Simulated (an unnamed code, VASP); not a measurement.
# SrFe2As2 in two plane-wave programs, part 2 of 2

One calculation is typed for both programs; each brings its own data sets and cutoff. How far apart do they land?  The cell comes out of the VASP series on this material, whose earlier steps may have relaxed, scaled or displaced it; both programs get it as it stands.

VASP 6.6.1 and the unnamed code.

So far: The structure; VASP: relaxation of cell and atoms, PBEsol.

## 3. The unnamed code: relaxation of cell and atoms, PBEsol

Level of this step: the unnamed code beside VASP: Kohn-Sham DFT, plane waves, PBEsol (unnamed code).

The unnamed code runs on its default PAW (the set named soft_2) files.

The same cell, functional, mesh and smearing now go to the unnamed code, which takes its cutoff from its data sets.

input.yaml

```yaml
crystal:
  lattice:
    - [0.0, 2.7825308525, 5.6014962026]
    - [2.7836011424, 0.0, 5.6014962026]
    - [2.7836011424, 2.7825308525, 0.0]
  atoms:
    - { symbol: Sr, position: [0.0, 0.0, 0.0] }
    - { symbol: As, position: [0.6458229775, 0.6458229775, 0.3541770225] }
    - { symbol: As, position: [0.3541770225, 0.3541770225, 0.6458229775] }
    - { symbol: Fe, position: [0.25, 0.25, 0.25], spin: 3.0 }
    - { symbol: Fe, position: [0.75, 0.75, 0.75], spin: -3.0 }
hamiltonian:
  xc: pbesol
  pseudopotentials: { kind: paw }
magnetization:
  spin_polarized: true
kpoints:
  mp_grid: { grid: [8, 8, 8] }
scf:
  occupations: { method: methfessel_paxton, width: 0.15 }
relax:
  f_tol: 0.01
  max_steps: 60
  cell: { stress_tol: 0.05 }
output:
  forces: true
  stress: true
```

Command:

```sh
$ dft run input.yaml --threads 4 --pin off --max-ram 9216MiB --backend cpu --events-out ev --progress --plain --runs-dir out
```

Numbers of over 12 decimals in the logs are rounded to 6 here.

Log:

```text
Engine: dft, aarch64-unknown-linux-gnu
Pseudopotentials: kind: paw
Pseudopotential: Sr, paw, valence charge 10, recommended cutoff 420 eV (normal), Sr.paw
Pseudopotential: As, paw, valence charge 15, recommended cutoff 420 eV (normal), As.paw
Pseudopotential: Fe, paw, valence charge 16, recommended cutoff 420 eV (normal), Fe.paw
Functional definition: PBEsol
  exchange = pbesol_x
  correlation = pbesol_c
Crystal: 5 atoms, lattice volume = 86.772 Å³
Basis set: ecut = 420 eV, 1695 PW (Γ), exchange–correlation on 90×90×54 points (8 copies of the dense FFT grid, shifted against one another)
Bands: 47, of which v1, the nominal top of the filled ones, is band 36 counted from 1 (35 counted from 0)
Symmetry: 4 space group operations
Space group: F222 (ITA 22), of the structure as read, at distance tolerance 4.4e-5 Å
Magnetic group: BNS 69.525 (UNI 623), of the structure as read, at distance tolerance 4.4e-5 Å
k-points: 95 of 512 (time reversal used)
Non-local potential: Sr, projectors of the file, l = 0: 3, l = 1: 2, l = 2: 2
Non-local potential: As, projectors of the file, l = 0: 2, l = 1: 2, l = 2: 3, l = 3: 1
Non-local potential: Fe, projectors of the file, l = 0: 3, l = 1: 2, l = 2: 3, l = 3: 1
PAW form: soft (Blöchl's): semilocal exchange-correlation on the pseudo side does not see the compensation charge
PAW frozen core: Sr, regenerated for the run's functional, and the local potential with it (the file was generated under x = pbe(κ = 0.804, μ = 0.219515), c = pbe(β = 0.066725))
PAW frozen core: As, regenerated for the run's functional, and the local potential with it (the file was generated under x = pbe(κ = 0.804, μ = 0.219515), c = pbe(β = 0.066725))
PAW frozen core: Fe, regenerated for the run's functional, and the local potential with it (the file was generated under x = pbe(κ = 0.804, μ = 0.219515), c = pbe(β = 0.066725))
PAW one-centre angular grid: Sr, 110 points (default); XC on 64 Gauss nodes
PAW one-centre angular grid: As, 590 points (default); XC on 64 Gauss nodes
PAW one-centre angular grid: Fe, 590 points (default); XC on 64 Gauss nodes
Initial density: superposition of atomic densities (chi_scale 0.1, normalization cell, long waves kept (reshape's long-wave potential 0.01 eV rms))
Starting moments: Σ|m| = 6 μB on 2 of 5 sites
Starting magnetic order: antiferromagnet; an inversion exchanges its spin sublattices: spin-degenerate at every k-point
Initial wavefunctions: pseudopotential atomic-orbital guess
Functional: x = pbesol(κ = 0.804, μ = 0.123457), c = pbesol(β = 0.046)
SCF iter   1: F=—  HF=-22016.535056 eV  |F-HF|=—  |Δ(HF+E_count)|=         —  Δρ=3.04e-2 (↑3.04e-2 ↓3.04e-2)  dr2=2.80e0  dr2_m=1.78e-1  M=0.000 μB ∫|m|=5.391 μB  β_m=0.30  ethr=3.10e-3  ⟨swp⟩=7.1  Hψ=38236  notcnv=0  defer=44
Mixer restart at iter 1: flushing history
preconditioner: auto → Kerker (q_TF=auto, 2.645 Å⁻¹)  [metal: Δε(μ)=0.001 eV  Ē_g=10.133 eV  σ=0.150 eV  W_gap=0.00  n_scr=32 (ndim 8)  ℏωp=23.2 eV  f_vac=0.000  D(μ)=5.85/eV (n_scr^D=62)]
spin=Collinear: Kerker preconditioning applied to the charge; magnetization (m = ρ↑ − ρ↓) channel mixes plain (no charge-response kernel on spin).
SCF iter   2: F=—  HF=-22016.449104 eV  |F-HF|=—  |Δ(HF+E_count)|=   8.60e-2  Δρ=2.30e-2 (↑2.30e-2 ↓2.30e-2)  dr2=1.27e0  dr2_m=2.02e-1  M=0.000 μB ∫|m|=5.181 μB  β_m=0.53  ethr=3.10e-3  ⟨swp⟩=2.1  Hψ=11845  notcnv=0  defer=524
SCF iter   3: F=—  HF=-22017.732431 eV  |F-HF|=—  |Δ(HF+E_count)|=    1.28e0  Δρ=2.24e-2 (↑2.24e-2 ↓2.24e-2)  dr2=5.99e-1  dr2_m=3.17e-1  M=0.000 μB ∫|m|=4.735 μB  β_m=0.77  ethr=1.77e-3  ⟨swp⟩=2.6  Hψ=12601  notcnv=0  defer=524
SCF iter   4: F=—  HF=-22018.451228 eV  |F-HF|=—  |Δ(HF+E_count)|=   7.19e-1  Δρ=2.09e-2 (↑2.08e-2 ↓2.09e-2)  dr2=8.45e-1  dr2_m=2.25e-1  M=0.000 μB ∫|m|=4.201 μB  β_m=0.35  ethr=8.32e-4  ⟨swp⟩=2.1  Hψ=11808  notcnv=0  defer=592
SCF iter   5: F=—  HF=-22018.733986 eV  |F-HF|=—  |Δ(HF+E_count)|=   2.83e-1  Δρ=1.42e-2 (↑1.42e-2 ↓1.41e-2)  dr2=1.37e-1  dr2_m=1.10e-1  M=0.000 μB ∫|m|=3.721 μB  β_m=0.63  ethr=8.32e-4  ⟨swp⟩=2.6  Hψ=12891  notcnv=0  defer=592
SCF iter   6: F=—  HF=-22019.190885 eV  |F-HF|=—  |Δ(HF+E_count)|=         —  Δρ=4.47e-2 (↑4.47e-2 ↓4.47e-2)  dr2=1.03e-1  dr2_m=1.56e0  M=0.000 μB ∫|m|=1.725 μB  β_m=1.00  ethr=1.91e-4  ⟨swp⟩=2.1  Hψ=17304  notcnv=0  defer=588
Mixer restart at iter 6: flushing history
SCF iter   7: F=—  HF=-22018.989462 eV  |F-HF|=—  |Δ(HF+E_count)|=   2.01e-1  Δρ=1.27e-2 (↑1.27e-2 ↓1.27e-2)  dr2=2.75e-1  dr2_m=4.59e-2  M=0.000 μB ∫|m|=1.448 μB  β_m=0.63  ethr=6.94e-5  ⟨swp⟩=3.0  Hψ=18055  notcnv=0  defer=588
SCF iter   8: F=—  HF=-22018.992567 eV  |F-HF|=—  |Δ(HF+E_count)|=   3.10e-3  Δρ=1.41e-2 (↑1.41e-2 ↓1.41e-2)  dr2=1.68e-1  dr2_m=9.71e-2  M=0.000 μB ∫|m|=1.179 μB  β_m=0.56  ethr=6.94e-5  ⟨swp⟩=2.5  Hψ=19115  notcnv=0  defer=638
SCF iter   9: F=—  HF=-22018.951851 eV  |F-HF|=—  |Δ(HF+E_count)|=   4.07e-2  Δρ=8.35e-3 (↑8.35e-3 ↓8.34e-3)  dr2=6.17e-3  dr2_m=5.51e-2  M=0.000 μB ∫|m|=1.120 μB  β_m=0.13  ethr=6.94e-5  ⟨swp⟩=2.0  Hψ=17212  notcnv=0  defer=638
[...]
SCF iter  29: F=—  HF=-22018.937726 eV  |F-HF|=—  |Δ(HF+E_count)|=   1.67e-9  S|Δr|=    0.00e0  Δρ=5.39e-6 (↑4.82e-6 ↓5.39e-6)  dr2=1.03e-7  dr2_m=3.64e-10  M=0.000 μB ∫|m|=0.000 μB  β_m=0.70  ethr=1.39e-10  ⟨swp⟩=3.9  Hψ=24679  notcnv=0
SCF iter  30: F=—  HF=-22018.937726 eV  |F-HF|=—  |Δ(HF+E_count)|=   4.18e-9  S|Δr|=    0.00e0  Δρ=1.34e-6 (↑1.34e-6 ↓1.23e-6)  dr2=5.96e-9  dr2_m=1.46e-10  M=0.000 μB ∫|m|=0.000 μB  β_m=0.67  ethr=1.39e-10  ⟨swp⟩=3.0  Hψ=21954  notcnv=0
SCF iter  31: F=-22018.937726 eV  HF=-22018.937726 eV  |F-HF|=5.49e-10  |Δ(HF+E_count)|=  3.20e-10  S|Δr|=    0.00e0  Δρ=5.81e-7 (↑5.81e-7 ↓3.97e-7)  dr2=6.85e-10  dr2_m=6.30e-11  M=0.000 μB ∫|m|=0.000 μB  ethr=8.28e-12  ⟨swp⟩=3.0  Hψ=18047  notcnv=0
WARN: the starting moments were not kept: the SCF closed with an absolute magnetisation of 3.5e-5 μB, where they sum to 6 μB in size (2 sites). That is at most 0.1 of that sum. Measured as dr2_m measures the in/out step, that magnetisation stands 9.9e-10 eV from none, at or under the dr2_threshold of 1.0e-7 eV: it is no larger than a step whose dr2_m would equal this threshold. The system may hold no moment; this SCF [...]
SCF 1 converged in 31 iterations: F = -22018.937726 eV  dr2 = 6.85e-10
  greatest PAW one-centre occupation: 1.001 electrons in one spin orbital (limit 2), on the Fe atom at site 3 (counted from 0), in its partial waves of l = 1
relax step   1: F+E_penalty+E_count = -22018.93772584 eV  Δ(F+E_penalty+E_count) = +0.000e0 eV  max|allowed force component| = 4.472e-2 eV/Å  Δτ_max = 0.0000 Å  P = -0.524 GPa  Ω = 86.772 Å³  (31 SCF iters, dr2 threshold 1.00e-7 eV, accepted)
[...]
relax step   2: F+E_penalty+E_count = -22018.93837823 eV  Δ(F+E_penalty+E_count) = -6.524e-4 eV  max|allowed force component| = 3.493e-2 eV/Å  Δτ_max = 0.0023 Å  P = -0.073 GPa  Ω = 86.396 Å³  energy of the carried Pulay correction = +8.955e-5 eV  (14 SCF iters, dr2 threshold 5.00e-7 eV, accepted)
[...]
relax step   3: F+E_penalty+E_count = -22018.93847468 eV  Δ(F+E_penalty+E_count) = -9.645e-5 eV  max|allowed force component| = 1.356e-3 eV/Å  Δτ_max = 0.0028 Å  P = +0.007 GPa  Ω = 86.434 Å³  energy of the carried Pulay correction = +8.052e-5 eV  (15 SCF iters, dr2 threshold 7.63e-8 eV, accepted)
[...]
relax step   4: F+E_penalty+E_count = -22018.93840195 eV  Δ(F+E_penalty+E_count) = +7.273e-5 eV  max|allowed force component| = 1.408e-3 eV/Å  Δτ_max = 0.0000 Å  P = +0.006 GPa  Ω = 86.434 Å³  stress off target by 3.11e-2 GPa  SCF on the basis re-selected at this cell (its energy is not comparable with the rows above)  (10 SCF iters)
basis re-selected at this cell: Δ(F+E_penalty+E_count) = +7.273e-5 eV, ΔP = -0.001 GPa vs the last step (what re-selecting the basis moved, of the pressure what is left beyond the Pulay correction that the steps carried, after the strain that the cell walked since its last selection, with what the two solves' SCF thresholds leave and, on support functions, any second-order correction that the steps lacked; it is no m [...]
SCF converged after 10 iterations
Stability not checked: this state was not tested for a lower state beside it, because cold or Methfessel-Paxton smearing, or corrected tetrahedra, fill the levels in a way that the test cannot read (fill_not_monotonic; see scf.lower_state_search)
Magnetization: 0.0000 μB (36.0000 up, 36.0000 down)
Absolute magnetization: 0.0000 μB (∫|ρ↑−ρ↓|, with the PAW one-centre terms)
Spin contamination: 0.0000 ħ² per cell (⟨S²⟩ above its minimum at these occupations)
Per-site moments (μB) at R_I (Å): [(8.418057833714095e-11, 1.329367), (-1.0488836727978443e-10, 0.942334), (-1.0488824892383127e-10, 0.942334), (-2.082832078033575e-5, 0.942334), (2.082843996739071e-5, 0.942334)]
Free energy (F): -22018.938402 eV
Harris-Foulkes:  -22018.938402 eV  (|F-HF|=1.09e-11)
Internal energy: -22018.938682 eV  (E = F + TS)
E sigma→0 (E₀):  -22018.938472 eV
Entropy (-TS):   0.000280 eV (0.056 meV/atom)
Fermi energy:    13.774111 eV
Step filling:    the computed levels leave a gap of 0.0000 eV = 0.0 smearing widths at the electron count; against every level under it full and every level over it empty, smearing changes F+E_penalty+E_count by -2.046 meV and its σ→0 estimate by -2.116 meV
--- Per-component energies (eV) ---
  E_band       = -973.441670
  E_kinetic    = 1171.822002
  E_local      = -10585.882332  (includes V_loc(G=0)·N_el)
  E_nonlocal   = -694.469863
  E_hartree    = 4972.203885
  E_xc         = -568.735767
  E_vxc        = -630.298389  (∫ρ·V_xc dr)
  E_paw        = -8902.726928  (= ΣΔE_a)
  E_vpaw       = -179.022410  (= ΣTr[D̂ρ^β])
  E_aug_tail   = 0.001660  (compensation charges beyond the density's cutoff)
  E_ewald      = -7413.576947
  E_core_change = 2.425608  (= ΣΔE_core)
  E_smearing   = 0.000280  (= −TS)
  E_closure    = 0.000000  (closes the sum)
  Σ components = -22018.938402   (vs F -22018.938402, Δ=0.00e0)
--- Forces (eV/Å), atoms counted from 1 ---
  atom   1  Sr     0.00000000     0.00000000     0.00000000
  atom   2  As     0.00000000     0.00000000    -0.00140796
  atom   3  As     0.00000000     0.00000000     0.00140796
  atom   4  Fe     0.00000000     0.00000000     0.00000000
  atom   5  Fe     0.00000000     0.00000000     0.00000000
  max |Σ_I F_I| component: 0.00e0 eV/Å
--- Stress (GPa, compression-positive) ---
       -0.005113       0.000000       0.000000
        0.000000      -0.009246       0.000000
        0.000000       0.000000       0.031143
  P = ⅓ Tr σ = 0.0056 GPa (0.056 kbar)
--- Relaxed structure (3 steps of the walk, 3 accepted, 1 SCFs on fresh bases) ---
  F+E_penalty+E_count = -22018.93840195 eV   max|allowed force component| = 1.408e-3 eV/Å   (the final SCF, on the basis selected at the relaxed cell)
  cell:  # Å, volume = 86.4336 Å³
    - [0.0, 2.777864, 5.600697]
    - [2.777790, 0.0, 5.600697]
    - [2.777790, 2.777864, 0.0]
  atoms:
    - { symbol: Sr, position: [0.0, 0.0, 0.0] }
    - { symbol: As, position: [0.645868, 0.645868, 0.354132] }
    - { symbol: As, position: [0.354132, 0.354132, 0.645868] }
    - { symbol: Fe, position: [0.25, 0.25, 0.25] }
    - { symbol: Fe, position: [0.750000, 0.750000, 0.750000] }
```

It took 2.5 min on 4 threads of Arm Neoverse V2, shared host; peak memory 0.85 GiB; 10 min of CPU time.

## 4. Comparison

Known differences besides the PAW data sets themselves: both relaxations stop at a tolerance, which leaves soft axes loose, and VASP keeps its plane-wave basis; the data sets hold 72 valence electrons in the unnamed code (default PAW (the set named soft_2) files) and 36 in VASP; the cutoff is 420 eV in the unnamed code and 450 eV in VASP; the unnamed code makes its cores anew for this functional, VASP keeps those of its PBE data sets; the unnamed code adds a Pulay correction to the stress that steers its cell, VASP none. Total energies have different zeros and are not compared.

Compared:

```
                                         quantity  unnamed  VASP  difference
                                      volume (Å³)   86.43  86.76     -0.38 %
edge a after relaxation, in the typed setting (Å)   6.252  6.253     -0.03 %
edge c after relaxation, in the typed setting (Å)   3.928  3.936     -0.20 %
```

The walks stopped with 0.01 GPa left in the unnamed code and 0.01 GPa in VASP; each walk ends within a tolerance, so the volume difference is uncertain by about these residues over the bulk modulus, most in soft cells.

## 5. What came out

```json
{
 "difference in volume (relaxation of cell and atoms, PBEsol)": "-0.38 %"
}
```

The difference in volume is -0.38 % (relaxation of cell and atoms, PBEsol), within the 1.2 % picked in this series as the mark of a large difference, as far as the stopping tolerances let one tell. How closely two codes agree says nothing of how well the functional describes the real material.

[Lines on the potential files, build, host, timing and source positions are cut from VASP's logs without a mark.]

[Logs are printed without paths, hosts, clocks, repeated set-up lines and the standing remarks that a program may print on its own settings, such as how far it seeks lower states.]

[Hosts, paths, dates, database ids (printed as entryN), source tags and the programs' standing remarks are cut or masked in the printed files.]
